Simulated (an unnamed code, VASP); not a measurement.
# SnS2 (Berndtite-2T): VASP beside the unnamed code, part 2 of 2

Wanted: the spread between two codes on one cell, functional and k mesh. The cell is taken from a series of runs on this material, whose earlier steps may have relaxed, scaled, displaced or heated it; both programs get it as it stands.

VASP 6.6.1 and the unnamed code.

So far: Starting point; the unnamed code: zone-centre phonons, PBE with D3(BJ).

## (3) VASP: zone-centre phonons, PBE with D3(BJ)

Level of this step: PBE with D3(BJ); plane waves and PAW (S, Sn_d) (VASP).

The same cell, functional and mesh now go to VASP, with its own data sets.

Lines of VASP's logs that name or quote its potential files are left out.

Input file INCAR:

```
SYSTEM = SnS2
PREC = Accurate
ENCUT = 500
EDIFF = 1E-08
NELM = 120
ISMEAR = 0
SIGMA = 0.01
LREAL = .FALSE.
ALGO = Normal
GGA = PE
IVDW = 12
NBANDS = 19
LORBIT = 11
LWAVE = .FALSE.
LCHARG = .FALSE.
ISIF = 2
IBRION = 6
NFREE = 2
POTIM = 0.015
NSW = 1
LASPH = .TRUE.
GGA_COMPAT = .FALSE.
EFERMI = MIDGAP
KPAR = 2
```

Input file POSCAR:

```
SnS2
1.0
    3.6761154911      0.0000000000      0.0000000000
   -1.8380577455      3.1836094025      0.0000000000
    0.0000000000      0.0000000000      5.9016211313
S Sn
2 1
Direct
    0.3333333333      0.6666666667      0.2505553640
    0.6666666667      0.3333333333      0.7494446360
    0.0000000000      0.0000000000      0.0000000000
```

Input file KPOINTS:

```
Automatic mesh
0
Gamma
12 12 8
0 0 0
```

Potentials, in the order of the species: S and Sn_d (PBE family, release 64).

Command:

```bash
mpirun -np 2 vasp_std
```

Numbers of over 12 decimals in the logs are rounded to 6 here.

The program printed:

```text
[banner, memory and clock lines left out]
running    2 mpi-ranks, on    1 nodes
 distrk:  each k-point on    1 cores,    2 groups
 distr:  one band on    1 cores,    1 groups

 POSCAR found type information on POSCAR S Sn
 POSCAR found :  2 types and       3 ions
 LDA part: xc-table for (Slater+PW92), standard interpolation
 POSCAR, INCAR and KPOINTS ok, starting setup
 FFT: planning ... GRIDC
 FFT: planning ... GRID_SOFT
 FFT: planning ... GRID
 WAVECAR not read
 entering main loop
       N       E                     dE             d eps       ncg     rms          rms(c)
DAV:   1     0.208067617608E+03    0.20807E+03   -0.12225E+04  5084   0.158E+03
DAV:   2     0.110780856017E+02   -0.19699E+03   -0.19026E+03  5279   0.399E+02
DAV:   3    -0.127645849898E+02   -0.23843E+02   -0.23303E+02  6137   0.121E+02
DAV:   4    -0.136524576981E+02   -0.88787E+00   -0.88583E+00  6203   0.242E+01
DAV:   5    -0.136759062105E+02   -0.23449E-01   -0.23446E-01  7181   0.403E+00    0.851E+00
DAV:   6    -0.131955434762E+02    0.48036E+00   -0.10376E+00  7581   0.111E+01    0.617E+00
DAV:   7    -0.131730535723E+02    0.22490E-01   -0.28518E-01  6007   0.340E+00    0.208E+00
DAV:   8    -0.131727213579E+02    0.33221E-03   -0.26729E-02  6649   0.161E+00    0.637E-01
DAV:   9    -0.131731319622E+02   -0.41060E-03   -0.28491E-03  5843   0.413E-01    0.160E-01
DAV:  10    -0.131731275885E+02    0.43736E-05   -0.36919E-04  6460   0.134E-01    0.749E-02
DAV:  11    -0.131731820071E+02   -0.54419E-04   -0.82568E-05  5406   0.565E-02    0.247E-02
DAV:  12    -0.131731815166E+02    0.49043E-06   -0.36105E-06  6659   0.134E-02    0.155E-02
DAV:  13    -0.131731835183E+02   -0.20017E-05   -0.40265E-06  5431   0.143E-02    0.602E-03
DAV:  14    -0.131731835199E+02   -0.15843E-08   -0.11363E-07  6348   0.237E-03    0.146E-03
DAV:  15    -0.131731834989E+02    0.21059E-07   -0.23183E-08  4779   0.127E-03    0.668E-04
DAV:  16    -0.131731835011E+02   -0.22169E-08   -0.70428E-09  4546   0.570E-04
   1 F= -.14136377E+02 E0= -.14136377E+02  d E =0.000000E+00
[... from here on, the cycles between the ionic steps are left out ...]
   2 F= -.14135937E+02 E0= -.14135937E+02  d E =0.000000E+00
   3 F= -.14135937E+02 E0= -.14135937E+02  d E =0.000000E+00
   4 F= -.14135173E+02 E0= -.14135173E+02  d E =0.000000E+00
   5 F= -.14135393E+02 E0= -.14135393E+02  d E =0.000000E+00
   6 F= -.14135695E+02 E0= -.14135695E+02  d E =0.000000E+00
   7 F= -.14135695E+02 E0= -.14135695E+02  d E =0.000000E+00
   8 F= -.14134466E+02 E0= -.14134466E+02  d E =0.000000E+00
 Finite differences progress:
  Degree of freedom:   4/  4
  Displacement:        1/  2
  Total:               7/  8
 bond charge predicted
       N       E                     dE             d eps       ncg     rms          rms(c)
DAV:   1    -0.131594016420E+02    0.11868E-01   -0.43390E+00  6500   0.119E+01    0.587E-01
DAV:   2    -0.131713162921E+02   -0.11915E-01   -0.14034E-01  7283   0.269E+00    0.241E-01
DAV:   3    -0.131713896924E+02   -0.73400E-04   -0.30989E-03  6010   0.466E-01    0.104E-01
DAV:   4    -0.131713066494E+02    0.83043E-04   -0.20218E-04  7326   0.105E-01    0.626E-02
DAV:   5    -0.131712669431E+02    0.39706E-04   -0.11981E-04  5790   0.813E-02    0.373E-02
DAV:   6    -0.131712691782E+02   -0.22351E-05   -0.23883E-05  6700   0.353E-02    0.302E-02
DAV:   7    -0.131712698069E+02   -0.62871E-06   -0.64610E-06  5398   0.148E-02    0.274E-03
DAV:   8    -0.131712699793E+02   -0.17240E-06   -0.57065E-07  5968   0.622E-03    0.639E-03
DAV:   9    -0.131712699870E+02   -0.77075E-08   -0.37773E-08  5891   0.140E-03
   9 F= -.14134466E+02 E0= -.14134466E+02  d E =0.000000E+00
 Finite differences progress:
  Degree of freedom:   4/  4
  Displacement:        2/  2
  Total:               8/  8
```

OUTCAR, selected parts (step 3):

```text
ion  position               nearest neighbor table
   1  0.333  0.667  0.251-   3 2.59   3 2.59   3 2.59
   2  0.667  0.333  0.749-   3 2.59   3 2.59   3 2.59
   3  0.000  0.000  0.000-   1 2.59   2 2.59   1 2.59   2 2.59   2 2.59   1 2.59

  LATTYP: Found a hexagonal cell.
 ALAT       =     3.6761154911
 C/A-ratio  =     1.6053960072

 Subroutine GETGRP returns: Found 12 space group operations
 (whereof 12 operations were pure point group operations)

The static configuration has the point symmetry D_3d.

 Found    131 irreducible k-points:

   k-points           NKPTS =    131   k-points in BZ     NKDIM =    131   number of bands    NBANDS=     19

   dimension x,y,z NGX =    28 NGY =   28 NGZ =   48
   dimension x,y,z NGXF=    56 NGYF=   56 NGZF=   96

   ENCUT  =  500.0 eV  36.75 Ry    6.06 a.u.   6.70  6.70 10.76*2*pi/ulx,y,z

   NELECT =      26.0000    total number of electrons

 k-points in reciprocal lattice and weights: Automatic mesh
   0.00000000  0.00000000  0.00000000       0.001
   0.08333333  0.00000000  0.00000000       0.005
   0.16666667  0.00000000  0.00000000       0.005
   0.25000000  0.00000000  0.00000000       0.005
   0.33333333  0.00000000  0.00000000       0.005
   0.41666667  0.00000000  0.00000000       0.005
   0.50000000  0.00000000  0.00000000       0.003
   0.08333333  0.08333333  0.00000000       0.005
   0.16666667  0.08333333  0.00000000       0.010
[...]
0.33333333  0.25000000  0.50000000       0.010
   0.33333333  0.33333333  0.50000000       0.002

 Edisp (eV)   -0.96320

 average (electrostatic) potential at core
       1 -85.9084       2 -85.9927       3-102.0016

 E-fermi :   5.2171

 k-point     1 :       0.0000    0.0000    0.0000
  band No.  band energies     occupation
    ...
      9       3.8598      2.00000
     10       3.8598      2.00000
     11       4.1511      2.00000
     12       4.1511      2.00000
     13       4.5211      2.00000
     14       6.3185      0.00000
     15       8.1312      0.00000
     16       9.8919      0.00000
     17       9.8919      0.00000
     18      13.4797      0.00000
    ...

 k-point     2 :       0.0833    0.0000    0.0000
  band No.  band energies     occupation
    ...
      9       3.1647      2.00000
     10       3.5772      2.00000
     11       3.8709      2.00000
     12       4.2924      2.00000
     13       4.5284      2.00000
     14       6.7741      0.00000
     15       8.5250      0.00000
     16       9.6866      0.00000
     17      10.0343      0.00000
     18      13.3594      0.00000
    ...

 k-point     3 :       0.1667    0.0000    0.0000
  band No.  band energies     occupation
    ...
      9       2.0520      2.00000
     10       3.1267      2.00000
     11       3.1463      2.00000
     12       4.3774      2.00000
     13       4.4795      2.00000
     14       7.2685      0.00000
     15       8.9353      0.00000
     16       9.9291      0.00000
     17      10.3522      0.00000
     18      12.4035      0.00000
    ...

 Edisp (eV)   -0.96320

  Total      -0.25885    -0.25885    -0.24705    -0.00000     0.00000     0.00000
  in kB      -6.00449    -6.00449    -5.73078    -0.00000     0.00000     0.00000
  external pressure =       -5.91 kB  Pullay stress =        0.00 kB

  energy-cutoff  :      500.00
  volume of cell :       69.07
      direct lattice vectors                 reciprocal lattice vectors
     3.676115491  0.000000000  0.000000000     0.272026274  0.157054443  0.000000000
    -1.838057746  3.183609403  0.000000000     0.000000000  0.314108885  0.000000000
     0.000000000  0.000000000  5.901621131     0.000000000  0.000000000  0.169444967

 POSITION                                       TOTAL-FORCE (eV/Angst)
 -----------------------------------------------------------------------------------
     -0.00000      2.12241      1.47868         0.000000     -0.000000     -0.133582
      1.83806      1.06120      4.42294        -0.000000      0.000000     -0.121178
      0.00000      0.00000     -0.01500        -0.000000     -0.000000      0.254760
 -----------------------------------------------------------------------------------
    total drift:                                0.000000      0.000000     -0.000396

  FREE ENERGIE OF THE ION-ELECTRON SYSTEM (eV)
  ---------------------------------------------------
  free  energy   TOTEN  =       -14.1344663497 eV

  energy  without entropy=      -14.1344663497  energy(sigma->0) =      -14.13446635

 Eigenvectors and eigenvalues of the dynamical matrix
 ----------------------------------------------------

   1 f  =    9.988214 THz    62.757798 2PiTHz  333.170951 cm-1    41.307915 meV
             X         Y         Z           dx          dy          dz
     -0.000000  2.122406  1.478683    -0.000000    0.000000   -0.569863
      1.838058  1.061203  4.422938    -0.000000    0.000000   -0.569863
      0.000000  0.000000  0.000000     0.000000   -0.000000    0.592040

   2 f  =    9.133883 THz    57.389879 2PiTHz  304.673541 cm-1    37.774688 meV
             X         Y         Z           dx          dy          dz
     -0.000000  2.122406  1.478683     0.000000   -0.000000    0.707107
      1.838058  1.061203  4.422938    -0.000000   -0.000000   -0.707107
      0.000000  0.000000  0.000000    -0.000000   -0.000000    0.000000

   3 f  =    6.054266 THz    38.040074 2PiTHz  201.948568 cm-1    25.038420 meV
             X         Y         Z           dx          dy          dz
     -0.000000  2.122406  1.478683    -0.633675   -0.313778    0.000000
      1.838058  1.061203  4.422938     0.633675    0.313778   -0.000000
      0.000000  0.000000  0.000000     0.000000    0.000000    0.000000

   4 f  =    6.054266 THz    38.040074 2PiTHz  201.948568 cm-1    25.038420 meV
             X         Y         Z           dx          dy          dz
     -0.000000  2.122406  1.478683    -0.313778    0.633675    0.000000
      1.838058  1.061203  4.422938     0.313778   -0.633675   -0.000000
      0.000000  0.000000  0.000000    -0.000000   -0.000000   -0.000000

   5 f  =    5.947561 THz    37.369629 2PiTHz  198.389284 cm-1    24.597125 meV
             X         Y         Z           dx          dy          dz
     -0.000000  2.122406  1.478683     0.510183    0.252635   -0.000000
      1.838058  1.061203  4.422938     0.510183    0.252635   -0.000000
      0.000000  0.000000  0.000000    -0.531513   -0.263197   -0.000000

   6 f  =    5.947561 THz    37.369629 2PiTHz  198.389284 cm-1    24.597125 meV
             X         Y         Z           dx          dy          dz
     -0.000000  2.122406  1.478683     0.252635   -0.510183   -0.000000
      1.838058  1.061203  4.422938     0.252635   -0.510183    0.000000
      0.000000  0.000000  0.000000    -0.263197    0.531513    0.000000

   7 f/i=    0.002506 THz     0.015747 2PiTHz    0.083599 cm-1     0.010365 meV
             X         Y         Z           dx          dy          dz
     -0.000000  2.122406  1.478683    -0.000000    0.000000    0.418636
      1.838058  1.061203  4.422938    -0.000000    0.000000    0.418636
      0.000000  0.000000  0.000000    -0.000000    0.000000    0.805909

   8 f/i=    0.006404 THz     0.040235 2PiTHz    0.213602 cm-1     0.026483 meV
             X         Y         Z           dx          dy          dz
     -0.000000  2.122406  1.478683    -0.076910   -0.412279    0.000000
      1.838058  1.061203  4.422938    -0.076910   -0.412279    0.000000
      0.000000  0.000000  0.000000    -0.147647   -0.791468    0.000000

   9 f/i=    0.006404 THz     0.040235 2PiTHz    0.213602 cm-1     0.026483 meV
             X         Y         Z           dx          dy          dz
     -0.000000  2.122406  1.478683    -0.412279    0.076910   -0.000000
      1.838058  1.061203  4.422938    -0.412279    0.076910   -0.000000
      0.000000  0.000000  0.000000    -0.791468    0.147647   -0.000000

 ELASTIC MODULI CONTR FROM IONIC RELAXATION (kBar)
 Direction    XX          YY          ZZ          XY          YZ          ZX
 --------------------------------------------------------------------------------
 XX        -172.0419   -168.1133   -394.5673     -0.0000     25.8917      0.0000
 YY        -168.1133   -172.0419   -394.5673     -0.0000    -25.8917     -0.0000
 ZZ        -394.5673   -394.5673   -915.3667     -0.0000      0.0000      0.0000
 XY          -0.0000     -0.0000     -0.0000     -1.9643     -0.0000     25.8917
 YZ          25.8917    -25.8917      0.0000     -0.0000   -341.2874     -0.0000
 ZX           0.0000     -0.0000      0.0000     25.8917     -0.0000   -341.2868
 --------------------------------------------------------------------------------

 total charge
# of ion       s       p       d       tot
------------------------------------------
    1        1.366   2.331   0.000   3.697
    2        1.366   2.331   0.000   3.697
    3        1.022   1.025  10.136  12.183
--------------------------------------------------
tot          3.755   5.687  10.136  19.578

[... 3 further parts left out ...]
```

Levels, forces or a CONTCAR printed for this step are those of its last displaced cell, not of the structure at rest.

## (4) Side by side

Known differences besides the potentials themselves: fixed occupations in the unnamed code, narrow Gaussian smearing in VASP; the cutoff is 420 eV in the unnamed code and 500 eV in VASP; the unnamed code takes the dispersion share of the force constants at frozen C6 weights, VASP differentiates the full forces; VASP uses finite displacements, the unnamed code perturbation theory. Total energies have different zeros and are not compared.

Both answers:

```csv
quantity,unnamed code,VASP,difference
optical mode 1 to 2 (cm⁻¹),199.7,198.4,+0.66 %
optical mode 3 to 4 (cm⁻¹),203.1,201.9,+0.55 %
optical mode 5 (cm⁻¹),304.4,304.7,-0.07 %
optical mode 6 (cm⁻¹),332.8,333.2,-0.12 %
```

Modes are paired by rising frequency, not by their patterns, so a pair may set unlike modes beside each other; they are those without the splitting of longitudinal modes.

## (5) Outcome

- r.m.s. difference of the optical zone-centre modes, each program's sorted by frequency (zone-centre phonons, PBE with D3(BJ)): 1.0 cm⁻¹
- difference in optical mode 1 to 2 (zone-centre phonons, PBE with D3(BJ)): +0.7 %

**Reading.** The r.m.s. difference of the optical zone-centre modes, each program's sorted by frequency is 1.0 cm⁻¹ (zone-centre phonons, PBE with D3(BJ)). Among the rows given in per cent, the largest difference of the zone-centre phonons, PBE with D3(BJ) pair is in optical mode 1 to 2, +0.7 %. How closely two codes agree says nothing of how well the functional describes the real material.

[Lines on the potential files, build, host, timing and source positions are cut from VASP's logs without a mark.]

[Logs are printed without paths, hosts, clocks, repeated set-up lines and the standing remarks that a program may print on its own settings, such as how far it seeks lower states.]

[Hosts, paths, dates, database ids (printed as entryN), source tags and the programs' standing remarks are cut or masked in the printed files.]

[VASP runs that did not converge can be left out without a line of their own.]
